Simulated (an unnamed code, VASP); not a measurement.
# In4Ga12Sb13As3 (Ga0.78In0.22As0.20Sb0.80, zincblende): VASP beside the unnamed code, part 2 of 2

One calculation is typed for both programs; each brings its own data sets. How far apart do they land? The cell is invented: As first built, before any earlier steps moved the atoms or strained the cell (in the runner's words): 1x2x2 conventional cells of the GaSb type (32 atoms: 12 Ga, 3 As, 4 In, 13 Sb); Ga/In and Sb/As share their sites, the best of 600 random draws by like-pair counts in two shells; start lattice by linear mixing of the end members' cells; atoms moved at random by 0.02 A. It may not be a known or stable phase. Of the first pair: The structure shown is the start of the unnamed-code relaxation below; VASP solves that cell, so the two are compared at the walk's first step.

VASP 6.6.1 and the unnamed code.

So far: Starting point; the unnamed code: relaxation, r2SCAN.

## Step 3: VASP: single point, r2SCAN, start cell, pair 1

Level of this step: r2SCAN; plane waves and PAW (Ga_d, As, In_d, Sb); invented cell (VASP).

The same cell, functional, mesh and smearing now go to VASP, with its own data sets.

Lines of VASP's logs that name or quote its potential files are left out.

Contents of INCAR:

```
SYSTEM = In4Ga12Sb13As3
PREC = Accurate
ENCUT = 440
EDIFF = 1E-06
NELM = 120
ISMEAR = -1
SIGMA = 0.01
LREAL = Auto
ALGO = Normal
METAGGA = R2SCAN
LASPH = .TRUE.
NBANDS = 167
LORBIT = 11
LWAVE = .FALSE.
LCHARG = .FALSE.
ISIF = 2
ISYM = 0
GGA_COMPAT = .FALSE.
EFERMI = MIDGAP
LMIXTAU = .TRUE.
```

Contents of POSCAR:

```
In4Ga12Sb13As3
1.0
    6.1307800000      0.0004600000     -0.0026900000
    0.0009200000     12.2568700000     -0.0000800000
   -0.0053800000     -0.0000800000     12.2529100000
Ga As In Sb
12 3 4 13
Direct
    0.4998485281      0.9990879073      0.2566022700
    0.4859552537      0.2647639146      0.0052663735
    0.0038266246      0.9988878138      0.4979870255
    0.0015475782      0.2573380589      0.7480692138
    0.5117979041      0.2602299056      0.4943803190
    0.0187038902      0.4928168232      0.0042430524
    0.0021689010      0.7454937163      0.2570463240
    0.4989264511      0.4906791630      0.2527384406
    0.9710228477      0.5010001171      0.4996977968
    0.9855820562      0.7343804375      0.7365034074
    0.5108527647      0.5040703160      0.7415719629
    0.5080637786      0.7394062718      0.5032539898
    0.2617153889      0.3828293519      0.1248466398
    0.7369838634      0.3833924405      0.3789314667
    0.7431954426      0.6202976594      0.6205259664
    0.9951756798      0.0032424518      0.0011407316
    0.9997936733      0.2639140569      0.2523898860
    0.4960708831      0.0030375904      0.7442831681
    0.5004624162      0.7430828519      0.0016000844
    0.2616521720      0.1257670260      0.3805964384
    0.7204250022      0.1318508593      0.1279735582
    0.2501450854      0.1411498233      0.8762721821
    0.2482528392      0.3804262730      0.6196159308
    0.7650563773      0.1345610572      0.6163816405
    0.7506327247      0.3791608126      0.8760081919
    0.2486090091      0.6172959247      0.3782626447
    0.2480821348      0.8737872637      0.1377091029
    0.7665671311      0.6127468153      0.1334875622
    0.7497306313      0.8714121458      0.3783008680
    0.2393969341      0.6161409172      0.8655734245
    0.2380498908      0.8633231772      0.6181722889
    0.7625056556      0.8653202979      0.8644085663
```

Contents of KPOINTS:

```
Points of the shifted mesh
12
Reciprocal
 0.0000000000  0.2500000000  0.2500000000 1
 0.0000000000  0.2500000000  0.7500000000 1
 0.0000000000  0.7500000000  0.2500000000 1
 0.0000000000  0.7500000000  0.7500000000 1
 0.3333333333  0.2500000000  0.2500000000 1
 0.3333333333  0.2500000000  0.7500000000 1
 0.3333333333  0.7500000000  0.2500000000 1
 0.3333333333  0.7500000000  0.7500000000 1
 0.6666666667  0.2500000000  0.2500000000 1
 0.6666666667  0.2500000000  0.7500000000 1
 0.6666666667  0.7500000000  0.2500000000 1
 0.6666666667  0.7500000000  0.7500000000 1
```

The projector-augmented-wave data sets are Ga_d, As, In_d and Sb (PBE family, release 64).

Started as:

```console
> export OMP_NUM_THREADS=3
> mpirun -np 1 vasp_std
```

Numbers of over 12 decimals in the logs are rounded to 6 here.

Log:

```text
[banner, memory and clock lines left out]
running    1 mpi-ranks, on    1 nodes
[...]
Offloading initialized ...    1 GPUs detected
[...]
|                                                                             |
|               ----> ADVICE to this user running VASP <----                  |
|                                                                             |
|     You enforced a specific xc type in the INCAR file but a different       |
|     [... a line on the potential file left out ...]
|     I HOPE YOU KNOW WHAT YOU ARE DOING!                                     |
|                                                                             |

 LDA part: xc-table for (None), standard interpolation
 POSCAR, INCAR and KPOINTS ok, starting setup
[...]
entering main loop
       N       E                     dE             d eps       ncg     rms          rms(c)
DAV:   1     0.259072182994E+04    0.25907E+04   -0.10903E+05  4008   0.197E+03
DAV:   2    -0.197663202818E+01   -0.25927E+04   -0.25391E+04  4312   0.567E+02
DAV:   3    -0.574691852549E+03   -0.57272E+03   -0.53829E+03  4568   0.221E+02
DAV:   4    -0.644666041479E+03   -0.69974E+02   -0.67716E+02  4976   0.691E+01
[...]
DAV:  16    -0.613738820301E+03   -0.12924E-04   -0.52972E-06  3576   0.144E-02    0.599E-03
DAV:  17    -0.613738821822E+03   -0.15208E-05   -0.15682E-06  2896   0.172E-02    0.830E-03
DAV:  18    -0.613738822400E+03   -0.57851E-06   -0.71159E-07  2512   0.473E-03
   1 F= -.61373882E+03 E0= -.61373882E+03  d E =-.241870E-20
```

From OUTCAR (step 3):

```text
  Total        3.6866254      3.8169638      3.7592847     -0.0852830      0.0431749     -0.1097445
  in kB        6.4151251      6.6419278      6.5415600     -0.1484016      0.0751290     -0.1909672
  external PRESSURE =       6.5328710 kB  Pullay stress =       0.0000000 kB

 POSITION                                       TOTAL-FORCE (eV/Angst)
 -----------------------------------------------------------------------------------
      3.06400     12.24590      3.14270        -0.011033     -0.011627      0.020013
      2.97950      3.24540      0.06320        -0.027136      0.004748      0.009408
      0.02170     12.24320      6.10170         0.013036     -0.015937     -0.011329
      0.00570      3.15410      9.16600         0.011297      0.021049     -0.016049
      3.13530      3.18980      6.05620         0.017688      0.003585     -0.005704
      0.11510      6.04040      0.05190        -0.001471     -0.027199      0.010740
      0.01260      9.13740      3.14950         0.015392      0.005595      0.021194
      3.05790      6.01440      3.09540        -0.009901     -0.001673      0.012917
      5.95090      6.14110      6.12010        -0.000484      0.011209     -0.010555
      6.03910      9.00160      9.02160        -0.028938     -0.007065     -0.033469
      3.12840      6.17850      9.08500         0.004897      0.002566     -0.022238
      3.11280      9.06300      6.16490        -0.003102      0.009234      0.014071
      1.60420      4.69240      1.52900         0.016773     -0.002094     -0.021569
      4.51660      4.69950      4.64100        -0.025060     -0.006079      0.012803
[...]
-----------------------------------------------------------------------------------
    total drift:                               -0.041480      0.011566     -0.028889

  FREE ENERGIE OF THE ION-ELECTRON SYSTEM (eV)
  ---------------------------------------------------
  free  energy   TOTEN  =      -613.7388224005 eV

  energy  without entropy=     -613.7388224005  energy(sigma->0) =     -613.73882240

[... 3 further parts left out ...]
[key lines of the parts left out:]
E-fermi :   5.0393
```

The gap is read on the k-mesh alone, so it is an upper bound where the band edges lie off the mesh.

## Step 4: Differences

Known differences besides the potentials themselves: VASP keeps PBE cores, the unnamed code makes them for the functional; the data sets hold 448 valence electrons in the unnamed code (on its default PAW (the set named soft_2) files) and 288 in VASP; the cutoff is 500 eV in the unnamed code and 440 eV in VASP (PREC = Accurate, projectors in real space). Total energies have different zeros and are not compared.

The largest component of a force difference here is 23 meV/Å.

## Step 5: unnamed code: relaxation, r2SCAN

This run makes the geometry at which the two programs are then compared. The cell compared in this pair holds 931.39 Å³, against 920.73 Å³ for the pair before.

The structure compared here is the end of the unnamed-code relaxation.

This is the run of step 2 again, met here at its other cell.

## Step 6: VASP: single point, r2SCAN, relaxed cell, pair 2

The same cell, functional, mesh and smearing now go to VASP, with its own data sets.

Changes to INCAR since step 3:

```diff
@@ -2,3 +2,3 @@
 PREC = Accurate
-ENCUT = 440
+ENCUT = 550
 EDIFF = 1E-06
```

Contents of POSCAR:

```
In4Ga12Sb13As3
1.0
    6.1530580000     -0.0010120000     -0.0041980000
   -0.0020230000     12.3056120000      0.0009620000
   -0.0083920000      0.0009630000     12.3009610000
Ga As In Sb
12 3 4 13
Direct
    0.4994000000      0.9994400000      0.2568200000
    0.4857600000      0.2646300000      0.0054000000
    0.0043300000      0.9988300000      0.4979700000
    0.0011600000      0.2575700000      0.7479900000
    0.5124200000      0.2600800000      0.4944500000
    0.0189400000      0.4926500000      0.0045600000
    0.0017800000      0.7458000000      0.2570500000
    0.4990200000      0.4909300000      0.2528000000
    0.9717200000      0.5008700000      0.4994900000
    0.9852600000      0.7341900000      0.7361500000
    0.5106400000      0.5042300000      0.7414800000
    0.5082900000      0.7392500000      0.5034000000
    0.2622500000      0.3827500000      0.1248000000
    0.7362400000      0.3834600000      0.3790900000
    0.7433400000      0.6200500000      0.6203800000
    0.9957500000      0.0029500000      0.0011000000
    0.9990800000      0.2642700000      0.2524400000
    0.4958900000      0.0031200000      0.7447000000
    0.5001300000      0.7430000000      0.0014400000
    0.2615100000      0.1260300000      0.3805700000
    0.7204600000      0.1317100000      0.1278200000
    0.2495100000      0.1414500000      0.8762400000
    0.2486400000      0.3800600000      0.6196400000
    0.7654800000      0.1343500000      0.6164200000
    0.7505000000      0.3791800000      0.8760500000
    0.2483100000      0.6176800000      0.3779400000
    0.2486700000      0.8737500000      0.1379100000
    0.7669900000      0.6127700000      0.1334800000
    0.7495600000      0.8715900000      0.3783600000
    0.2389100000      0.6160200000      0.8654500000
    0.2382900000      0.8631800000      0.6182000000
    0.7625900000      0.8650500000      0.8642400000
```

KPOINTS is that of step 3.

Log:

```text
[banner, memory and clock lines left out]
running    1 mpi-ranks, on    1 nodes
[...]
Offloading initialized ...    1 GPUs detected
[...]
[... a notice as in an earlier step ...]

 LDA part: xc-table for (None), standard interpolation
 POSCAR, INCAR and KPOINTS ok, starting setup
[...]
entering main loop
       N       E                     dE             d eps       ncg     rms          rms(c)
DAV:   1     0.289247960377E+04    0.28925E+04   -0.12241E+05  4016   0.226E+03
DAV:   2     0.197849393169E+03   -0.26946E+04   -0.26273E+04  4016   0.648E+02
DAV:   3    -0.554154692557E+03   -0.75200E+03   -0.70790E+03  4832   0.252E+02
DAV:   4    -0.641801847043E+03   -0.87647E+02   -0.84643E+02  4584   0.792E+01
[...]
DAV:  18    -0.613774877575E+03    0.21354E-05   -0.14436E-06  2760   0.198E-02    0.293E-03
DAV:  19    -0.613774878862E+03   -0.12874E-05   -0.14559E-06  2672   0.536E-03    0.315E-03
DAV:  20    -0.613774878864E+03   -0.16662E-08   -0.28787E-07  2352   0.483E-03
   1 F= -.61377488E+03 E0= -.61377488E+03  d E =-.731324E-20
```

OUTCAR, selected parts (step 6):

```text
  Total        0.3722039      0.3938239      0.2990528      0.0000772     -0.0005661      0.0114792
  in kB        0.6402631      0.6774536      0.5144289      0.0001329     -0.0009739      0.0197464
  external PRESSURE =       0.6107152 kB  Pullay stress =       0.0000000 kB

 POSITION                                       TOTAL-FORCE (eV/Angst)
 -----------------------------------------------------------------------------------
      3.06866     12.29846      3.15800        -0.000930     -0.003687      0.014464
      2.98833      3.25595      0.06464        -0.015088     -0.006101      0.001253
      0.02044     12.29169      6.12645         0.005113     -0.002840     -0.005866
      0.00034      3.17028      9.20124        -0.000293      0.002036     -0.005284
      3.14827      3.20040      6.08031         0.012677     -0.004360     -0.007255
      0.11550      6.06234      0.05649        -0.003455     -0.008286     -0.001966
      0.00729      9.17777      3.16267         0.002518      0.005500      0.006706
      3.06738      6.04093      3.10806        -0.004835      0.004566     -0.002668
      5.97384      6.16301      6.14061         0.008439      0.010845     -0.005268
      6.05470      9.03437      9.05192        -0.005768     -0.001960      0.003636
      3.13475      6.20506      9.11926         0.006804     -0.003372      0.006964
      3.12182      9.09689      6.19088        -0.002892     -0.004410     -0.007013
      1.61182      4.70983      1.53443        -0.004255      0.005532      0.000670
      4.52617      4.71833      4.66045        -0.002239      0.002061      0.001800
[...]
-----------------------------------------------------------------------------------
    total drift:                                0.018641      0.009575     -0.000879

  FREE ENERGIE OF THE ION-ELECTRON SYSTEM (eV)
  ---------------------------------------------------
  free  energy   TOTEN  =      -613.7748788641 eV

  energy  without entropy=     -613.7748788641  energy(sigma->0) =     -613.77487886

[... 1 part as in an earlier step ...]

[... 2 further parts left out ...]
[key lines of the parts left out:]
E-fermi :   4.9123
```

The run ends at a pressure of 0.06 GPa, with forces up to 0.017 eV/Å.

## Step 7: Comparison

What differs besides the data sets and the points named for the pairs above, as far as they apply: the data sets hold 448 valence electrons in the unnamed code (on its default PAW (the set named soft_2) files) and 288 in VASP; the cutoff is 500 eV in the unnamed code and 550 eV in VASP (PREC = Accurate, projectors in real space); the unnamed code's pressure holds a Pulay correction, VASP's none. Total energies have different zeros and are not compared.

The two programs side by side:

```csv
quantity,unnamed code,VASP,difference
pressure (GPa),0.00,0.06,-0.06
gap on the k mesh (eV),0.908,0.896,+0.012
```

The largest component of a force difference here is 16 meV/Å. A gap on the mesh is an upper bound, since the band edges may lie between its points.

## Step 8: Summary of results

```json
{
 "r.m.s. force difference (single point, r2SCAN, start cell, pair 1)": "7.9 meV/Å",
 "difference in gap on the k mesh (single point, r2SCAN, relaxed cell, pair 2)": "0.012 eV"
}
```

**Reading.** The r.m.s. force difference is 7.9 meV/Å (single point, r2SCAN, start cell, pair 1), within the 12 meV/Å picked in this series as the mark of a large difference. The data sets hold unlike numbers of valence electrons (448 in the unnamed code and 288 in VASP), so part of the differences may come from the potentials. How closely two codes agree says nothing of how well the functional describes the real material.

[Lines on the potential files, build, host, timing and source positions are cut from VASP's logs without a mark.]

[Logs are printed without paths, hosts, clocks, repeated set-up lines and the standing remarks that a program may print on its own settings, such as how far it seeks lower states.]

[Hosts, paths, dates, database ids (printed as entryN), source tags and the programs' standing remarks are cut or masked in the printed files.]

[VASP runs that did not converge can be left out without a line of their own.]
